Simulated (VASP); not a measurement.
# HfCuGe2 (P4/nmm) in VASP: single point with PBEsol

Aim: the single point of HfCuGe2 with PBEsol.

Everything below comes from runs of VASP 6.6.1. Logs are shortened: lines on timing, memory, paths and dates and some standing lists are left out, and cuts for length are marked.

### Step 1. The cell of the first run

Symmetry: P4/nmm, No. 129, tetragonal system. The conventional cell has a = 3.756 Å, b = 3.756 Å, c = 8.665 Å, α = 90.00°, β = 90.00°, γ = 90.00°. Hf (site symmetry 4mm) has 8 Ge at 2.76 to 2.79 Å and 4 Cu at 2.94 Å within 3.6 Å. Cu (site symmetry -4m2) has 4 Ge at 2.43 Å and 4 Cu at 2.66 Å and 4 Hf at 2.94 Å within 3.2 Å. Within 3.5 Å of Ge (site symmetry -4m2) lie 8 Ge at 2.66 to 3.37 Å and 4 Hf at 2.79 Å. Ge (site symmetry 4mm) has 4 Cu at 2.43 Å and 4 Hf at 2.76 Å within 3.2 Å.

### Step 2. Single point, PBEsol

File INCAR:

```
SYSTEM = HfCuGe2
ALGO = Normal
EDIFF = 1E-6
ENCUT = 520
GGA = PS
ISIF = 2
ISMEAR = 0
LASPH = .True.
LCHARG = .False.
LREAL = .False.
LWAVE = .False.
NBANDS = 59
NELM = 80
PREC = Accurate
SIGMA = 0.15
```

File KPOINTS:

```
k-points
0
Gamma
  10 10 6
  0 0 0
```

File POSCAR:

```
HfCuGe2
1.0
    3.7559922795      0.0000000000      0.0000000000
    0.0000000000      3.7559922795      0.0000000000
    0.0000000000      0.0000000000      8.6652000000
Hf Cu Ge
2 2 4
Direct
    0.0000000000      0.5000000000      0.7617715251
    0.5000000000      0.0000000000      0.2382284749
    0.5000000000      0.5000000000      0.5000000000
    0.0000000000      0.0000000000      0.5000000000
    0.5000000000      0.5000000000      0.0000000000
    0.0000000000      0.0000000000      0.0000000000
    0.0000000000      0.5000000000      0.3227609453
    0.5000000000      0.0000000000      0.6772390547
```

Potentials or basis: VASP PAW PBE potentials, release 64 (Hf_pv, Cu, Ge_d).

Started as:

```console
$ cat potpaw_PBE.64/Hf_pv/POTCAR potpaw_PBE.64/Cu/POTCAR potpaw_PBE.64/Ge_d/POTCAR > POTCAR
$ mpirun -np 1 vasp_std > vasp.out
```

OUTCAR:

```text
SYSTEM = HfCuGe2
   EDIFF = 1E-6
   ENCUT = 520
   GGA = PS
   ISIF = 2
   ISMEAR = 0
   LASPH = .True.
   LREAL = .False.
   NELM = 80
   PREC = Accurate

 ion  position               nearest neighbor table
   1  0.000  0.500  0.762-   8 2.76   8 2.76   8 2.76   8 2.76   6 2.79   5 2.79   5 2.79   6 2.79
                             3 2.94   4 2.94   4 2.94   3 2.94
   2  0.500  0.000  0.238-   7 2.76   7 2.76   7 2.76   7 2.76   6 2.79   6 2.79   5 2.79   5 2.79
                             4 2.94   3 2.94   4 2.94   3 2.94
   3  0.500  0.500  0.500-   7 2.43   8 2.43   8 2.43   7 2.43   4 2.66   4 2.66   4 2.66   4 2.66
                             1 2.94   2 2.94   2 2.94   1 2.94
   4  0.000  0.000  0.500-   7 2.43   8 2.43   7 2.43   8 2.43   3 2.66   3 2.66   3 2.66   3 2.66
                             2 2.94   1 2.94   2 2.94   1 2.94
   5  0.500  0.500  0.000-   6 2.66   6 2.66   6 2.66   6 2.66   2 2.79   1 2.79   1 2.79   2 2.79

   6  0.000  0.000  0.000-   5 2.66   5 2.66   5 2.66   5 2.66   2 2.79   2 2.79   1 2.79   1 2.79

   7  0.000  0.500  0.323-   3 2.43   4 2.43   4 2.43   3 2.43   2 2.76   2 2.76   2 2.76   2 2.76

   8  0.500  0.000  0.677-   3 2.43   4 2.43   3 2.43   4 2.43   1 2.76   1 2.76   1 2.76   1 2.76

  LATTYP: Found a simple tetragonal cell.
 ALAT       =     3.7559922795
 C/A-ratio  =     2.3070334961

  Lattice vectors:

 A1 = (   3.7559922795,   0.0000000000,   0.0000000000)
 A2 = (   0.0000000000,   3.7559922795,   0.0000000000)
 A3 = (   0.0000000000,   0.0000000000,   8.6652000000)

Analysis of symmetry for initial positions (statically):
=====================================================================
 Subroutine PRICEL returns:
 Original cell was already a primitive cell.

 Routine SETGRP: Setting up the symmetry group for a
 simple tetragonal supercell.

 Subroutine GETGRP returns: Found 16 space group operations
 (whereof  8 operations were pure point group operations)
 out of a pool of 16 trial point group operations.

The static configuration has the point symmetry D_2d.
 The point group associated with its full space group is D_4h.

Analysis of symmetry for dynamics (positions and initial velocities):
=====================================================================
 Subroutine PRICEL returns:
 Original cell was already a primitive cell.

 Routine SETGRP: Setting up the symmetry group for a
 simple tetragonal supercell.

 Subroutine GETGRP returns: Found 16 space group operations
 (whereof  8 operations were pure point group operations)
 out of a pool of 16 trial point group operations.

The dynamic configuration has the point symmetry D_2d.
 The point group associated with its full space group is D_4h.

 Subroutine INISYM returns: Found 16 space group operations
 (whereof  8 operations are pure point group operations),
 and found     1 'primitive' translations

----------------------------------------------------------------------------------------

                                     Primitive cell

  volume of cell :     122.2441

  direct lattice vectors                    reciprocal lattice vectors
     3.755992280  0.000000000  0.000000000     0.266241229  0.000000000  0.000000000
     0.000000000  3.755992280  0.000000000     0.000000000  0.266241229  0.000000000
     0.000000000  0.000000000  8.665200000     0.000000000  0.000000000  0.115404145

  length of vectors
     3.755992280  3.755992280  8.665200000     0.266241229  0.266241229  0.115404145

  position of ions in fractional coordinates (direct lattice)
     0.000000000  0.500000000  0.761771525
     0.500000000  0.000000000  0.238228475
     0.500000000  0.500000000  0.500000000
     0.000000000  0.000000000  0.500000000
     0.500000000  0.500000000  0.000000000
     0.000000000  0.000000000  0.000000000
     0.000000000  0.500000000  0.322760945
     0.500000000  0.000000000  0.677239055

  ion indices of the primitive-cell ions
   primitive index   ion index
                 1           1
                 2           2
                 3           3
                 4           4
                 5           5
                 6           6
                 7           7
                 8           8

----------------------------------------------------------------------------------------

 KPOINTS: k-points

Automatic generation of k-mesh.
 Grid dimensions read from file:
 generate k-points for:   10   10    6

 Generating k-lattice:

  Cartesian coordinates                     Fractional coordinates (reciprocal lattice)
     0.026624123  0.000000000  0.000000000     0.100000000  0.000000000  0.000000000
     0.000000000  0.026624123  0.000000000     0.000000000  0.100000000  0.000000000
     0.000000000  0.000000000  0.019234024     0.000000000  0.000000000  0.166666667

  Length of vectors
     0.026624123  0.026624123  0.019234024

  Shift w.r.t. Gamma in fractional coordinates (k-lattice)
     0.000000000  0.000000000  0.000000000

 Subroutine IBZKPT returns following result:
 ===========================================

 Found     84 irreducible k-points:

 Following reciprocal coordinates:
            Coordinates               Weight
  0.000000  0.000000  0.000000      1.000000
  0.100000  0.000000  0.000000      4.000000
  0.200000  0.000000  0.000000      4.000000
  0.300000  0.000000  0.000000      4.000000
  0.400000  0.000000  0.000000      4.000000
  0.500000  0.000000  0.000000      2.000000
[... 16 lines left out ...]
  0.100000  0.000000  0.166667      8.000000
  0.200000  0.000000  0.166667      8.000000
 [... further k-points ...]
   k-points           NKPTS =     84   k-points in BZ     NKDIM =     84   number of bands    NBANDS=     59
   number of dos      NEDOS =    301   number of ions     NIONS =      8
   total plane-waves  NPLWV =  50176
   dimension x,y,z NGX =    28 NGY =   28 NGZ =   64
   dimension x,y,z NGXF=    56 NGYF=   56 NGZF=  128
   ions per type =               2   2   4
   NGX,Y,Z   is equivalent  to a cutoff of  12.39, 12.39, 12.28 a.u.
   NGXF,Y,Z  is equivalent  to a cutoff of  24.79, 24.79, 24.56 a.u.
 SYSTEM =  HfCuGe2
   PREC   = accura    normal or accurate (medium, high low for compatibility)
   ISTART =      0    job   : 0-new  1-cont  2-samecut
   ICHARG =      2    charge: 1-file 2-atom 10-const
   ISPIN  =      1    spin polarized calculation?
   LNONCOLLINEAR =      F non collinear calculations
   LSORBIT =      F    spin-orbit coupling
   LASPH  =      T    aspherical Exc in radial PAW
   ENCUT  =  520.0 eV  38.22 Ry    6.18 a.u.   6.98  6.98 16.11*2*pi/ulx,y,z
   NELM   =     80;   NELMIN=  2; NELMDL= -5     # of ELM steps
   EDIFF  = 0.1E-05   stopping-criterion for ELM
   LREAL  =      F    real-space projection
   EDIFFG = 0.1E-04   stopping-criterion for IOM
   NSW    =      0    number of steps for IOM
   IBRION =     -1    ionic relax: 0-MD 1-quasi-New 2-CG
   NFREE  =      0    steps in history (QN), initial steepest desc. (CG)
   ISIF   =      2    stress and relaxation
   ISYM   =      2    0-nonsym 1-usesym 2-fastsym
   POTIM  = 0.5000    time-step for ionic-motion
   TEBEG  =    0.0;   TEEND  =   0.0 temperature during run
   PSTRESS=    0.0 pullay stress
   NELECT =      98.0000    total number of electrons
   NUPDOWN=      -1.0000    fix difference up-down
   EMIN   =  10.00;   EMAX   =-10.00  energy-range for DOS
   EFERMI =   0.00;   METHOD = LEGACY
   ISMEAR =     0;   SIGMA  =   0.15  broadening in eV -4-tet -1-fermi 0-gaus
   EFERMI_NEDOS =   21; number of points for ismear=-14 and -15
   IALGO  =     38    algorithm
   IMIX   =      4    mixing-type and parameters
     AMIX     =   0.40;   BMIX     =  1.00
     AMIX_MAG =   1.60;   BMIX_MAG =  1.00
  volume/ion in A,a.u.               =      15.28       103.12
  Fermi-wavevector in a.u.,A,eV,Ry     =   1.520807  2.873909 31.468302  2.312855
  Thomas-Fermi vector in A             =   2.629608
   LORBIT       =      0    0 simple, 1 ext, 2 COOP (PROOUT), +10 PAW based schemes
   GGA     = PS    functional components
   LHFCALC =     F    Hartree Fock is set to
   AEXX    =    0.0000 exact exchange contribution
   IVDW    =     0    specifies the selected vdW correction
   LEPSILON=     F    determine dielectric tensor
   LRPA    =     F    only Hartree local field effects (RPA)
 non-spin polarized calculation
 Gauss-broadening in eV      SIGMA  =   0.15
  energy-cutoff  :      520.00
  volume of cell :      122.24
 maximum number of plane-waves:      3320
 NGX is ok and might be reduce to    28
   NGX = 13   NGY = 13   NGZ = 33

 number of electron      97.9999899 magnetization

 Free energy of the ion-electron system (eV)
  ---------------------------------------------------
  ext. energy  EPLUGINS =         0.00000000
  ---------------------------------------------------
  free energy    TOTEN  =       -53.11078632 eV

  energy without entropy =      -53.07610924  energy(sigma->0) =      -53.09344778

 E-fermi :   7.5704     XC(G=0): -12.4848

 val. band max:        7.5609023514   @ k =   0.3000   0.0000   0.5000
 cond. band min:       7.5899560702   @ k =   0.2000   0.1000   0.5000
 fundamental gap:      0.0290537188
 Fermi energy:         7.5704433326

 k-point     1 :       0.0000    0.0000    0.0000
  band No.  band energies     occupation
      1     -22.8955      2.00000
      2     -22.8828      2.00000
      3     -22.8666      2.00000
      4     -22.8666      2.00000
      5     -22.8659      2.00000
      6     -22.8659      2.00000
[... 51 lines left out ...]
     58      12.6203      0.00000
     59      12.6600      0.00000

 k-point     2 :       0.1000    0.0000    0.0000
  band No.  band energies     occupation
      1     -22.8941      2.00000
      2     -22.8824      2.00000
      3     -22.8762      2.00000
      4     -22.8751      2.00000
      5     -22.8663      2.00000
      6     -22.8656      2.00000
[... 1353 lines left out ...]
     58      12.2051      0.00000
     59      12.6696      0.00000

 k-point    24 :       0.2000    0.0000    0.1667
  band No.  band energies     occupation
      1     -22.9012      2.00000
      2     -22.9008      2.00000
      3     -22.8896      2.00000
      4     -22.8802      2.00000
      5     -22.8655      2.00000
      6     -22.8649      2.00000
[... 51 lines left out ...]
     58      11.9697      0.00000
     59      12.7996      0.00000

 [... further k-points ...]

------------------------ aborting loop because EDIFF is reached ----------------------------------------

  FORCE on cell =-STRESS in cart. coord.  units (eV):
  Direction    XX          YY          ZZ          XY          YZ          ZX
  --------------------------------------------------------------------------------------
  -------------------------------------------------------------------------------------
  Total        2.7300488      2.7300488      5.9701259      0.0000000      0.0000000      0.0000000
  in kB       35.7810447     35.7810447     78.2467122      0.0000000      0.0000000      0.0000000
  external PRESSURE =      49.9362672 kB  Pullay stress =       0.0000000 kB

 VOLUME and BASIS-vectors are now :
 -----------------------------------------------------------------------------
  energy-cutoff  :      520.00
  volume of cell :      122.24
      direct lattice vectors                 reciprocal lattice vectors
     3.755992280  0.000000000  0.000000000     0.266241229  0.000000000  0.000000000
     0.000000000  3.755992280  0.000000000     0.000000000  0.266241229  0.000000000
     0.000000000  0.000000000  8.665200000     0.000000000  0.000000000  0.115404145

 POSITION                                       TOTAL-FORCE (eV/Angst)
 -----------------------------------------------------------------------------------
      0.00000      1.87800      6.60090         0.000000      0.000000     -0.257071
      1.87800      0.00000      2.06430         0.000000      0.000000      0.257071
      1.87800      1.87800      4.33260        -0.000000     -0.000000      0.000000
      0.00000      0.00000      4.33260         0.000000      0.000000      0.000000
      1.87800      1.87800      0.00000        -0.000000     -0.000000      0.000000
      0.00000      0.00000      0.00000         0.000000      0.000000      0.000000
      0.00000      1.87800      2.79679         0.000000      0.000000     -0.220889
      1.87800      0.00000      5.86841        -0.000000      0.000000      0.220889
 -----------------------------------------------------------------------------------
    total drift:                                0.000000      0.000000      0.000000

  FREE ENERGIE OF THE ION-ELECTRON SYSTEM (eV)
  ---------------------------------------------------
  free  energy   TOTEN  =       -53.1107863198 eV

  energy  without entropy=      -53.0761092415  energy(sigma->0) =      -53.09344778
```

It took 4.8 min on 1 thread of Intel Xeon 6975P-C (Granite Rapids), shared host; peak memory 0.57 GiB.

Results:

- Free energy: -53.1108 eV
- Pressure: 5.0 GPa
- Largest force: 0.257 eV/Å
- Band gap on the k mesh: zero (bands 49 and 50 overlap by 2.67 eV)

Forces on the atoms (eV/Å):
```
Hf   0.000  0.000 -0.257
Hf   0.000  0.000  0.257
Cu   0.000  0.000  0.000
Cu   0.000  0.000  0.000
Ge   0.000  0.000  0.000
Ge   0.000  0.000  0.000
Ge   0.000  0.000 -0.221
Ge   0.000  0.000  0.221
```

Stress tensor (GPa, compression positive):
```
3.58 0.00 0.00
0.00 3.58 0.00
0.00 0.00 7.82
```

Caveat: the cell stands under pressure; the PAW data sets were made with another functional, which shifts forces and pressure a little; spin-orbit coupling is left out, which moves the levels of the heavy elements.
